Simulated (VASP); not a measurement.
# LuIO (P4/nmm) in VASP: notebook

Runs on LuIO. Level: LDA. Tasks: single point.

All numbers are computed with VASP 6.6.1; they aren't measurements. Logs are shortened: lines on timing, memory, paths and dates and some standing lists are left out, and cuts for length are marked.

### 1 The cell of the first run

The structure is tetragonal, space group P4/nmm (No. 129). The conventional cell has a = 3.871 Å, b = 3.871 Å, c = 9.189 Å, α = 90.00°, β = 90.00°, γ = 90.00°. Lu (site symmetry 4mm) has 4 O at 2.21 Å within 2.9 Å. Within 4.4 Å of I (site symmetry 4mm) lie 5 Lu at 3.32 to 4.02 Å and 4 O at 3.53 Å and 8 I at 3.87 to 4.28 Å. O (site symmetry -4m2) has 4 Lu at 2.21 Å and 4 O at 2.74 Å within 2.9 Å.

### 2 Single point, LDA

File INCAR:

```
SYSTEM = LuIO
PREC = Accurate ; ENCUT = 520
EDIFF = 1E-7 ; ISMEAR = -1
SIGMA = 0.05 ; LREAL = .FALSE.
LASPH = .TRUE. ; NELM = 60
ALGO = Normal ; ISIF = 2
LWAVE = .FALSE. ; LCHARG = .FALSE.
GGA = CA ; NBANDS = 47
```

File KPOINTS:

```
regular mesh
0
G
  6 6 2
  0 0 0
```

File POSCAR:

```
LuIO
1.0
    3.8713616667      0.0000000000      0.0000000000
    0.0000000000      3.8713616667      0.0000000000
    0.0000000000      0.0000000000      9.1890000000
Lu I O
2 2 2
Direct
    0.0000000000      0.5000000000      0.3838600000
    0.5000000000      0.0000000000      0.6161400000
    0.5000000000      0.0000000000      0.1791800000
    0.0000000000      0.5000000000      0.8208200000
    0.0000000000      0.0000000000      0.5000000000
    0.5000000000      0.5000000000      0.5000000000
```

Potentials or basis: VASP PAW PBE potentials, release 64 (Lu, I, O).

Command:

```bash
$ cat potpaw_PBE.64/Lu/POTCAR potpaw_PBE.64/I/POTCAR potpaw_PBE.64/O/POTCAR > POTCAR
$ mpirun -np 1 vasp_std > vasp.out
```

OUTCAR:

```text
SYSTEM = LuIO
   PREC = Accurate
   ENCUT = 520
   EDIFF = 1E-7
   ISMEAR = -1
   LREAL = .FALSE.
   LASPH = .TRUE.
   NELM = 60
   ISIF = 2
   GGA = CA

 ion  position               nearest neighbor table
   1  0.000  0.500  0.384-   5 2.21   6 2.21   5 2.21   6 2.21   3 3.32   3 3.32   3 3.32   3 3.32
                             2 3.47   2 3.47   2 3.47   2 3.47
   2  0.500  0.000  0.616-   5 2.21   6 2.21   6 2.21   5 2.21   4 3.32   4 3.32   4 3.32   4 3.32
                             1 3.47   1 3.47   1 3.47   1 3.47
   3  0.500  0.000  0.179-   1 3.32   1 3.32   1 3.32   1 3.32
   4  0.000  0.500  0.821-   2 3.32   2 3.32   2 3.32   2 3.32
   5  0.000  0.000  0.500-   1 2.21   2 2.21   1 2.21   2 2.21
   6  0.500  0.500  0.500-   1 2.21   2 2.21   2 2.21   1 2.21

  LATTYP: Found a simple tetragonal cell.
 ALAT       =     3.8713616667
 C/A-ratio  =     2.3735834549

  Lattice vectors:

 A1 = (   3.8713616667,   0.0000000000,   0.0000000000)
 A2 = (   0.0000000000,   3.8713616667,   0.0000000000)
 A3 = (   0.0000000000,   0.0000000000,   9.1890000000)

Analysis of symmetry for initial positions (statically):
=====================================================================
 Subroutine PRICEL returns:
 Original cell was already a primitive cell.

 Routine SETGRP: Setting up the symmetry group for a
 simple tetragonal supercell.

 Subroutine GETGRP returns: Found 16 space group operations
 (whereof  8 operations were pure point group operations)
 out of a pool of 16 trial point group operations.

The static configuration has the point symmetry D_2d.
 The point group associated with its full space group is D_4h.

Analysis of symmetry for dynamics (positions and initial velocities):
=====================================================================
 Subroutine PRICEL returns:
 Original cell was already a primitive cell.

 Routine SETGRP: Setting up the symmetry group for a
 simple tetragonal supercell.

 Subroutine GETGRP returns: Found 16 space group operations
 (whereof  8 operations were pure point group operations)
 out of a pool of 16 trial point group operations.

The dynamic configuration has the point symmetry D_2d.
 The point group associated with its full space group is D_4h.

 Subroutine INISYM returns: Found 16 space group operations
 (whereof  8 operations are pure point group operations),
 and found     1 'primitive' translations

[... 99 lines left out ...]
   EDIFFG = 0.1E-05   stopping-criterion for IOM
   NSW    =      0    number of steps for IOM
   IBRION =     -1    ionic relax: 0-MD 1-quasi-New 2-CG
   NFREE  =      0    steps in history (QN), initial steepest desc. (CG)
   ISIF   =      2    stress and relaxation
   ISYM   =      2    0-nonsym 1-usesym 2-fastsym
   POTIM  = 0.5000    time-step for ionic-motion
   TEBEG  =    0.0;   TEEND  =   0.0 temperature during run
   PSTRESS=    0.0 pullay stress
   NELECT =      76.0000    total number of electrons
   NUPDOWN=      -1.0000    fix difference up-down
   EMIN   =  10.00;   EMAX   =-10.00  energy-range for DOS
   EFERMI =   0.00;   METHOD = LEGACY
   ISMEAR =    -1;   SIGMA  =   0.05  broadening in eV -4-tet -1-fermi 0-gaus
   EFERMI_NEDOS =   21; number of points for ismear=-14 and -15
   IALGO  =     38    algorithm
   IMIX   =      4    mixing-type and parameters
     AMIX     =   0.40;   BMIX     =  1.00
     AMIX_MAG =   1.60;   BMIX_MAG =  1.00
  volume/ion in A,a.u.               =      22.95       154.90
  Fermi-wavevector in a.u.,A,eV,Ry     =   1.342809  2.537540 24.533140  1.803135
  Thomas-Fermi vector in A             =   2.470933
   LORBIT       =      0    0 simple, 1 ext, 2 COOP (PROOUT), +10 PAW based schemes
   GGA     = CA    functional components
   LHFCALC =     F    Hartree Fock is set to
   AEXX    =    0.0000 exact exchange contribution
   IVDW    =     0    specifies the selected vdW correction
   LEPSILON=     F    determine dielectric tensor
   LRPA    =     F    only Hartree local field effects (RPA)
 non-spin polarized calculation
  energy-cutoff  :      520.00
  volume of cell :      137.72
 maximum number of plane-waves:      3731
 NGX is ok and might be reduce to    30
   NGX = 15   NGY = 15   NGZ = 35

 number of electron      76.0000015 magnetization

 Free energy of the ion-electron system (eV)
  ---------------------------------------------------
  ext. energy  EPLUGINS =         0.00000000
  ---------------------------------------------------
  free energy    TOTEN  =       -42.19598391 eV

  energy without entropy =      -42.19598391  energy(sigma->0) =      -42.19598391

 E-fermi :   3.7812     XC(G=0): -10.2457

 val. band max:        2.6292909678   @ k =   0.3333   0.0000   0.0000
 cond. band min:       5.7216425863   @ k =   0.5000   0.5000   0.0000
 fundamental gap:      3.0923516185
 Fermi energy:         3.7811788587

 k-point     1 :       0.0000    0.0000    0.0000
  band No.  band energies     occupation
      1     -51.9160      2.00000
      2     -51.8912      2.00000
      3     -23.2148      2.00000
      4     -22.8617      2.00000
      5     -22.8617      2.00000
      6     -22.8360      2.00000
[... 989 lines left out ...]
     46       7.9743      0.00000
     47       9.9887      0.00000

------------------------ aborting loop because EDIFF is reached ----------------------------------------

  FORCE on cell =-STRESS in cart. coord.  units (eV):
  Direction    XX          YY          ZZ          XY          YZ          ZX
  --------------------------------------------------------------------------------------
  -------------------------------------------------------------------------------------
  Total       -4.3525763     -4.3525763     -2.8404952      0.0000000      0.0000000      0.0000000
  in kB      -50.6362151    -50.6362151    -33.0452395      0.0000000      0.0000000      0.0000000
  external PRESSURE =     -44.7725566 kB  Pullay stress =       0.0000000 kB

 VOLUME and BASIS-vectors are now :
 -----------------------------------------------------------------------------
  energy-cutoff  :      520.00
  volume of cell :      137.72
      direct lattice vectors                 reciprocal lattice vectors
     3.871361667  0.000000000  0.000000000     0.258307047  0.000000000  0.000000000
     0.000000000  3.871361667  0.000000000     0.000000000  0.258307047  0.000000000
     0.000000000  0.000000000  9.189000000     0.000000000  0.000000000  0.108825770

 POSITION                                       TOTAL-FORCE (eV/Angst)
 -----------------------------------------------------------------------------------
      0.00000      1.93568      3.52729         0.000000      0.000000      0.458808
      1.93568      0.00000      5.66171        -0.000000      0.000000     -0.458808
      1.93568      0.00000      1.64649         0.000000      0.000000      0.218319
      0.00000      1.93568      7.54251         0.000000      0.000000     -0.218319
      0.00000      0.00000      4.59450         0.000000      0.000000     -0.000000
      1.93568      1.93568      4.59450         0.000000     -0.000000     -0.000000
 -----------------------------------------------------------------------------------
    total drift:                                0.000000      0.000000      0.000000

  FREE ENERGIE OF THE ION-ELECTRON SYSTEM (eV)
  ---------------------------------------------------
  free  energy   TOTEN  =       -42.1959839082 eV

  energy  without entropy=      -42.1959839081  energy(sigma->0) =      -42.19598391
```

stdout:

```text
POSCAR found type information on POSCAR LuI O
 POSCAR found :  3 types and       6 ions
 scaLAPACK will be used
 -----------------------------------------------------------------------------
|                                                                             |
|                                                                             |
|     You enforced a specific xc type in the INCAR file but a different       |
|     I HOPE YOU KNOW WHAT YOU ARE DOING!                                     |
|                                                                             |
 -----------------------------------------------------------------------------

 LDA part: xc-table for (Slater(with rela. corr.)+CA(PZ))
 , standard interpolation
 POSCAR, INCAR and KPOINTS ok, starting setup
 FFT: planning ... GRIDC
 FFT: planning ... GRID_SOFT
 FFT: planning ... GRID
 WAVECAR not read
 entering main loop
```

Wall time 1.7 min (1 thread of Intel Xeon 6975P-C (Granite Rapids), shared host); peak memory 0.27 GiB.

Results:

```
Free energy            : -42.1960 eV
Pressure               : -4.5 GPa
Largest force          : 0.459 eV/Å
Band gap on the k mesh : 3.09 eV (least direct gap 3.26 eV)
```

Forces in eV/Å, atoms in the order of the input:
```
Lu   0.000  0.000  0.459
Lu   0.000  0.000 -0.459
I    0.000  0.000  0.218
I    0.000  0.000 -0.218
O    0.000  0.000  0.000
O    0.000  0.000  0.000
```

Stress tensor (GPa, compression positive):
```
-5.06  0.00  0.00
 0.00 -5.06  0.00
 0.00  0.00 -3.30
```

Caveat: the cell stands under tension; the PAW data sets were made with another functional, which shifts forces and pressure a little; spin-orbit coupling is left out, which moves the levels of the heavy elements. LDA gaps usually lie below the measured ones, often by a third to a half.

### 3 Single point, LDA

This run uses another cell than the first one, of 23.11 Å³/atom.

File INCAR:

```
  PREC = Accurate
  ENCUT = 520
  EDIFF = 1E-6
  ISMEAR = -1
  SIGMA = 0.05
  LREAL = False
  LASPH = True
  NELM = 100
  ALGO = Normal
  ISIF = 2
  LWAVE = False
  LCHARG = False
  GGA = CA
  NBANDS = 47
```

File KPOINTS:

```
Automatic mesh
0
Gamma
  6 6 2
```

POSCAR: that of step 2 with these lines changed.

```diff
@@ -2,4 +2,4 @@
 1.0
-    3.8713616667      0.0000000000      0.0000000000
-    0.0000000000      3.8713616667      0.0000000000
+    3.8842233333      0.0000000000      0.0000000000
+    0.0000000000      3.8842233333      0.0000000000
     0.0000000000      0.0000000000      9.1890000000
```

Potentials or basis: VASP PAW PBE potentials, release 64 (Lu, I, O).

Command:

```bash
$ cat potpaw_PBE.64/Lu/POTCAR potpaw_PBE.64/I/POTCAR potpaw_PBE.64/O/POTCAR > POTCAR
$ mpirun -np 1 vasp_std > vasp.out
```

Wall time 85 s (1 thread of Intel Xeon 6975P-C (Granite Rapids), shared host); peak memory 0.26 GiB.

Results (log left out):

| Item | Value |
| --- | --- |
| Free energy | -42.1656 eV |
| Pressure | -5.0 GPa |
| Largest force | 0.535 eV/Å |
| Band gap on the k mesh | 3.09 eV (least direct gap 3.25 eV) |

Forces on the atoms (eV/Å):
```
Lu   0.000  0.000  0.535
Lu   0.000  0.000 -0.535
I    0.000  0.000  0.231
I    0.000  0.000 -0.231
O    0.000  0.000  0.000
O    0.000  0.000  0.000
```

Stress tensor (GPa, compression positive):
```
-5.74  0.00  0.00
 0.00 -5.74  0.00
 0.00  0.00 -3.60
```

Levels at points of the mesh, in eV from the valence-band top:
| k point | band 34 | band 35 | band 36 | band 37 | band 38 | band 39 | band 40 | band 41 | band 42 | band 43 |
| --- | --- | --- | --- | --- | --- | --- | --- | --- | --- | --- |
| (0.00, 0.00, 0.00) | -0.59 | -0.59 | -0.36 | -0.16 | -0.16 | 3.09 | 3.47 | 4.22 | 4.42 | 5.36 |
| (0.50, 0.00, 0.00) | -2.16 | -1.37 | -1.37 | -0.06 | -0.06 | 4.66 | 4.66 | 4.77 | 4.77 | 5.51 |
| (0.50, 0.50, 0.00) | -1.81 | -1.70 | -1.70 | -1.03 | -1.03 | 3.10 | 3.10 | 4.49 | 4.49 | 5.10 |
| (0.00, 0.00, 0.50) | -1.47 | -0.42 | -0.42 | -0.32 | -0.32 | 3.26 | 3.68 | 4.22 | 4.52 | 5.78 |
| (0.50, 0.00, 0.50) | -2.30 | -1.12 | -1.12 | -0.05 | -0.05 | 4.51 | 4.51 | 4.82 | 4.82 | 5.42 |
| (0.50, 0.50, 0.50) | -1.83 | -1.81 | -1.81 | -0.99 | -0.99 | 3.14 | 3.14 | 4.61 | 4.61 | 4.83 |

Caveat: the cell stands under tension; the PAW data sets were made with another functional, which shifts forces and pressure a little; spin-orbit coupling is left out, which moves the levels of the heavy elements. A k mesh can miss the band edges.

### 4 Single point, LDA

This run uses another cell than the first one, of 23.26 Å³/atom.

File INCAR:

```
SYSTEM = LuIO
ALGO = Normal
EDIFF = 1E-7
ENCUT = 520
GGA = CA
ISIF = 2
ISMEAR = -1
LASPH = .True.
LCHARG = .False.
LREAL = .False.
LWAVE = .False.
NBANDS = 47
NELM = 60
PREC = Accurate
SIGMA = 0.05
```

File KPOINTS:

```
k-points
0
Gamma
  6 6 2
  0 0 0
```

POSCAR: that of step 3 with these lines changed.

```diff
@@ -2,4 +2,4 @@
 1.0
-    3.8842233333      0.0000000000      0.0000000000
-    0.0000000000      3.8842233333      0.0000000000
+    3.8970850000      0.0000000000      0.0000000000
+    0.0000000000      3.8970850000      0.0000000000
     0.0000000000      0.0000000000      9.1890000000
```

Command:

```bash
$ cat potpaw_PBE.64/Lu/POTCAR potpaw_PBE.64/I/POTCAR potpaw_PBE.64/O/POTCAR > POTCAR
$ mpirun -np 1 vasp_std > vasp.out
```

Run time: 88 s. Hardware: 1 thread of Intel Xeon 6975P-C (Granite Rapids), shared host; peak memory 0.27 GiB.

Results (log left out):

| Property | Result |
| --- | --- |
| Free energy | -42.1314 eV |
| Pressure | -5.5 GPa |
| Largest force | 0.609 eV/Å |
| Band gap on the k mesh | 3.08 eV (least direct gap 3.23 eV) |

Forces on the atoms (eV/Å):
```
Lu   0.000  0.000  0.609
Lu   0.000  0.000 -0.609
I    0.000  0.000  0.243
I    0.000  0.000 -0.243
O    0.000  0.000  0.000
O    0.000  0.000  0.000
```

Stress tensor (GPa, compression positive):
```
-6.36  0.00  0.00
 0.00 -6.36  0.00
 0.00  0.00 -3.84
```

Levels at points of the mesh, in eV from the valence-band top:
```tsv
k point	band 34	band 35	band 36	band 37	band 38	band 39	band 40	band 41	band 42	band 43
(0.00, 0.00, 0.00)	-0.58	-0.58	-0.33	-0.15	-0.15	3.08	3.44	4.21	4.43	5.38
(0.50, 0.00, 0.00)	-2.14	-1.34	-1.34	-0.06	-0.06	4.64	4.64	4.77	4.77	5.50
(0.50, 0.50, 0.00)	-1.80	-1.67	-1.67	-1.01	-1.01	3.11	3.11	4.50	4.50	5.09
(0.00, 0.00, 0.50)	-1.45	-0.42	-0.42	-0.31	-0.31	3.25	3.68	4.21	4.53	5.79
(0.50, 0.00, 0.50)	-2.29	-1.09	-1.09	-0.05	-0.05	4.51	4.51	4.81	4.81	5.42
(0.50, 0.50, 0.50)	-1.80	-1.80	-1.80	-0.97	-0.97	3.15	3.15	4.62	4.62	4.83
```

Caveat: the cell stands under tension; the PAW data sets were made with another functional, which shifts forces and pressure a little; spin-orbit coupling is left out, which moves the levels of the heavy elements.

### 5 Summary

| cell | gap on the mesh (eV) | pressure (GPa) | largest force (eV/Å) |
| --- | --- | --- | --- |
| a = 3.871, b = 3.871, c = 9.189 Å, 6 atoms | 3.09 | -4.5 | 0.46 |
| a = 3.884, b = 3.884, c = 9.189 Å, 6 atoms | 3.09 | -5.0 | 0.54 |
| a = 3.897, b = 3.897, c = 9.189 Å, 6 atoms | 3.08 | -5.5 | 0.61 |

Alike in all rows: task single point; level LDA; potentials or basis VASP PAW PBE potentials, release 64 (Lu, I, O); no spin polarisation; k mesh 6 × 6 × 2; cutoff (eV) 520; smearing fermi-dirac 0.05 eV.

Caveats: the cell stands under tension; the PAW data sets were made with another functional, which shifts forces and pressure a little; spin-orbit coupling is left out, which moves the levels of the heavy elements.

Absolute energies hang on the potentials; compare differences alone.
